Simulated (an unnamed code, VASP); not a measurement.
# BiTeBr in two plane-wave programs, part 2 of 2

One calculation is typed for both programs; each brings its own data sets and cutoff. How far apart do they land?

VASP 6.6.1 and the unnamed code.

So far. Step 4 (Differences): The walks stopped with -0.01 GPa left in the unnamed code and 0.01 GPa in VASP; each walk ends within a tolerance, so the volume difference is uncertain by about these residues over the bulk modulus, most in soft cells.

### Step 5. VASP: zone-centre phonons, r2SCAN

Level of this step: r2SCAN; plane waves and PAW (Bi_d, Te, Br) (VASP).

Second derivatives magnify differences that forces hide, and they need a tight electronic threshold. The cell compared in this pair holds 110.49 Å³, against 109.50 Å³ for the pair before.

Input file INCAR:

```
SYSTEM = BiTeBr
PREC = Accurate
ENCUT = 450
EDIFF = 1E-08
NELM = 100
ISMEAR = 0
SIGMA = 0.03
LREAL = .FALSE.
ALGO = Normal
METAGGA = R2SCAN
LASPH = .TRUE.
NBANDS = 20
LORBIT = 11
LWAVE = .FALSE.
LCHARG = .FALSE.
KPAR = 2
IBRION = 6
NFREE = 2
POTIM = 0.015
NSW = 1
ISIF = 2
```

Input file POSCAR:

```
BiTeBr
1.0
    4.3177004387      0.0000000000      0.0000000000
   -2.1588502194      3.7392382658      0.0000000000
    0.0000000000      0.0000000000      6.8439471930
Bi Te Br
1 1 1
Direct
    0.0000000000      0.0000000000      0.0064728576
    0.3333333333      0.6666666667      0.2591192263
    0.6666666667      0.3333333333      0.7344079160
```

Input file KPOINTS:

```
Automatic mesh
0
Gamma
6 6 4
0 0 0
```

PAW data sets: Bi_d, Te and Br (PBE family, release 64).

Launch:

```
$ mpirun -np 2 vasp_std
```

Numbers of over 12 decimals in the logs are rounded to 6 here.

Log:

```text
[banner, memory and clock lines left out]
running    2 mpi-ranks, on    1 nodes
[...]
[... a notice as in an earlier step ...]

 LDA part: xc-table for (None), standard interpolation
 POSCAR, INCAR and KPOINTS ok, starting setup
[...]
entering main loop
       N       E                     dE             d eps       ncg     rms          rms(c)
DAV:   1     0.126432943871E+03    0.12643E+03   -0.12113E+04   960   0.118E+03
DAV:   2    -0.851409472592E+02   -0.21157E+03   -0.20453E+03  1136   0.304E+02
DAV:   3    -0.104480812608E+03   -0.19340E+02   -0.19102E+02  1180   0.105E+02
DAV:   4    -0.105014359061E+03   -0.53355E+00   -0.53302E+00  1136   0.208E+01
[...]
DAV:  15    -0.988538623259E+02   -0.30977E-06   -0.51227E-07  1088   0.602E-03    0.101E-03
DAV:  16    -0.988538623024E+02    0.23452E-07   -0.39564E-08  1096   0.120E-03    0.614E-04
DAV:  17    -0.988538623079E+02   -0.54592E-08   -0.91542E-09   688   0.814E-04
   1 F= -.98853862E+02 E0= -.98853862E+02  d E =-.296055E-14
[... from here on, the cycles between the ionic steps are left out ...]
   2 F= -.98853525E+02 E0= -.98853525E+02  d E =-.128098E-14
   6 F= -.98853389E+02 E0= -.98853389E+02  d E =-.666333E-15
   7 F= -.98853389E+02 E0= -.98853389E+02  d E =-.665751E-15
   8 F= -.98853076E+02 E0= -.98853076E+02  d E =-.488289E-15
   9 F= -.98853044E+02 E0= -.98853044E+02  d E =-.174363E-13
  10 F= -.98853701E+02 E0= -.98853701E+02  d E =-.166296E-14
  11 F= -.98853701E+02 E0= -.98853701E+02  d E =-.165933E-14
  12 F= -.98853505E+02 E0= -.98853505E+02  d E =-.423294E-15
  13 F= -.98853511E+02 E0= -.98853511E+02  d E =-.213656E-13
 Finite differences progress:
  Degree of freedom:   6/  6
  Displacement:        2/  2
  Total:              12/ 12
```

From OUTCAR (step 5):

```text
  Total       -0.0544711     -0.0544711     -0.0921264      0.0000000     -0.0000000      0.0000000
  in kB       -0.7898317     -0.7898317     -1.3358335      0.0000000     -0.0000000      0.0000000
  external PRESSURE =      -0.9718323 kB  Pullay stress =       0.0000000 kB

 POSITION                                       TOTAL-FORCE (eV/Angst)
 -----------------------------------------------------------------------------------
      0.00000      0.00000      0.04430        -0.000000     -0.000000     -0.039869
     -0.00000      2.49283      1.77340         0.000000     -0.000000     -0.006005
      2.15885      1.24641      5.01125         0.000000      0.000000      0.045874
 -----------------------------------------------------------------------------------
    total drift:                                0.000000      0.000000      0.001053

  FREE ENERGIE OF THE ION-ELECTRON SYSTEM (eV)
  ---------------------------------------------------
  free  energy   TOTEN  =       -98.8535113992 eV

  energy  without entropy=      -98.8535113992  energy(sigma->0) =      -98.85351140

[... 1 part as in an earlier step ...]

[... 2 further parts left out ...]
[key lines of the parts left out:]
E-fermi :   2.8783
```

### Step 6. The unnamed code: zone-centre phonons, r2SCAN

The same cell, functional, mesh and smearing now go to the unnamed code, which takes its cutoff from its data sets.

Input file input.yaml:

```yaml
crystal:
  lattice:
    - [4.3177004387, 0.0, 0.0]
    - [-2.1588502194, 3.7392382658, 0.0]
    - [0.0, 0.0, 6.843947193]
  atoms:
    - { symbol: Bi, position: [0.0, 0.0, 0.0064728576] }
    - { symbol: Te, position: [0.3333333333, 0.6666666667, 0.2591192263] }
    - { symbol: Br, position: [0.6666666667, 0.3333333333, 0.734407916] }
hamiltonian:
  xc: r2scan
  pseudopotentials: { kind: paw }
kpoints:
  mp_grid: { grid: [6, 6, 4] }
scf:
  occupations: { method: gaussian, width: 0.03 }
phonons:
  method: dfpt
  qpoints: [[0, 0, 0]]
```

Launch:

```
$ dft run input.yaml --threads 4 --pin off --max-ram 9216MiB --backend cpu --events-out ev --progress --plain --runs-dir out
```

Log:

```text
[...]
Crystal: 3 atoms, lattice volume = 110.495 Å³
Basis set: ecut = 500 eV, 2815 PW (Γ), exchange–correlation on 160×160×250 points (125 copies of the dense FFT grid, shifted against one another)
Bands: 23, of which v1, the nominal top of the filled ones, is band 19 counted from 1 (18 counted from 0)
Symmetry: 6 space group operations
k-points: 47 of 144 (irreducible under 2 space group operations, time reversal used)
[...]
Γ frequencies (cm⁻¹): 0.00 0.00 0.00 67.24 67.24 112.99 113.73 113.73 158.49
  non-analytic LO–TO correction: not included (Born effective charges unavailable; polar crystals: no LO–TO splitting at Γ)
--- Phonons (arbitrary-q DFPT): 1 explicit q-point ---
  q = [0, 0, 0] (of the zone-centre solve; hermiticity 2.15e-5, symmetrization 1.36e-6): -0.00 0.00 0.00 67.24 67.24 112.99 113.73 113.73 158.49
  sum rule: each row above includes the acoustic sum rule's correction from the zone centre's row sums; it moved no ω² by more than (0.51 cm⁻¹)²
[key lines of the parts left out:]
SCF converged after 10 iterations
Free energy (F): -22200.418493 eV
Fermi energy:    6.044913 eV
```

The job ended after 95 s (4 threads of Arm Neoverse V1, shared host; peak memory 2.1 GiB; 6.2 min of CPU time).

### Step 7. Differences

What differs besides the data sets and the points named for the pairs above, as far as they apply: VASP uses finite displacements, the unnamed code perturbation theory. Total energies have different zeros and are not compared.

Compared:

| quantity | unnamed code | VASP | difference |
| --- | --- | --- | --- |
| mode 4 to 5 (cm⁻¹) | 67.2 | 68.5 | -1.79 % |
| mode 6 (cm⁻¹) | 113.0 | 112.9 | +0.12 % |
| mode 7 to 8 (cm⁻¹) | 113.7 | 114.1 | -0.36 % |
| mode 9 (cm⁻¹) | 158.5 | 158.8 | -0.22 % |

### Step 8. Results

| Property | Result |
| --- | --- |
| difference in volume (relaxation of cell and atoms, r2SCAN) | 0.13 % |
| difference in mode 4 to 5 (zone-centre phonons, r2SCAN) | -1.8 % |

The difference in mode 4 to 5 is -1.8 % (zone-centre phonons, r2SCAN), within the 3 % picked in this series as the mark of a large difference. How closely two codes agree says nothing of how well the functional describes the real material.

[Lines on the potential files, build, host, timing and source positions are cut from VASP's logs without a mark.]

[Logs are printed without paths, hosts, clocks, repeated set-up lines and the standing remarks that a program may print on its own settings, such as how far it seeks lower states.]

[Hosts, paths, dates, database ids (printed as entryN), source tags and the programs' standing remarks are cut or masked in the printed files.]
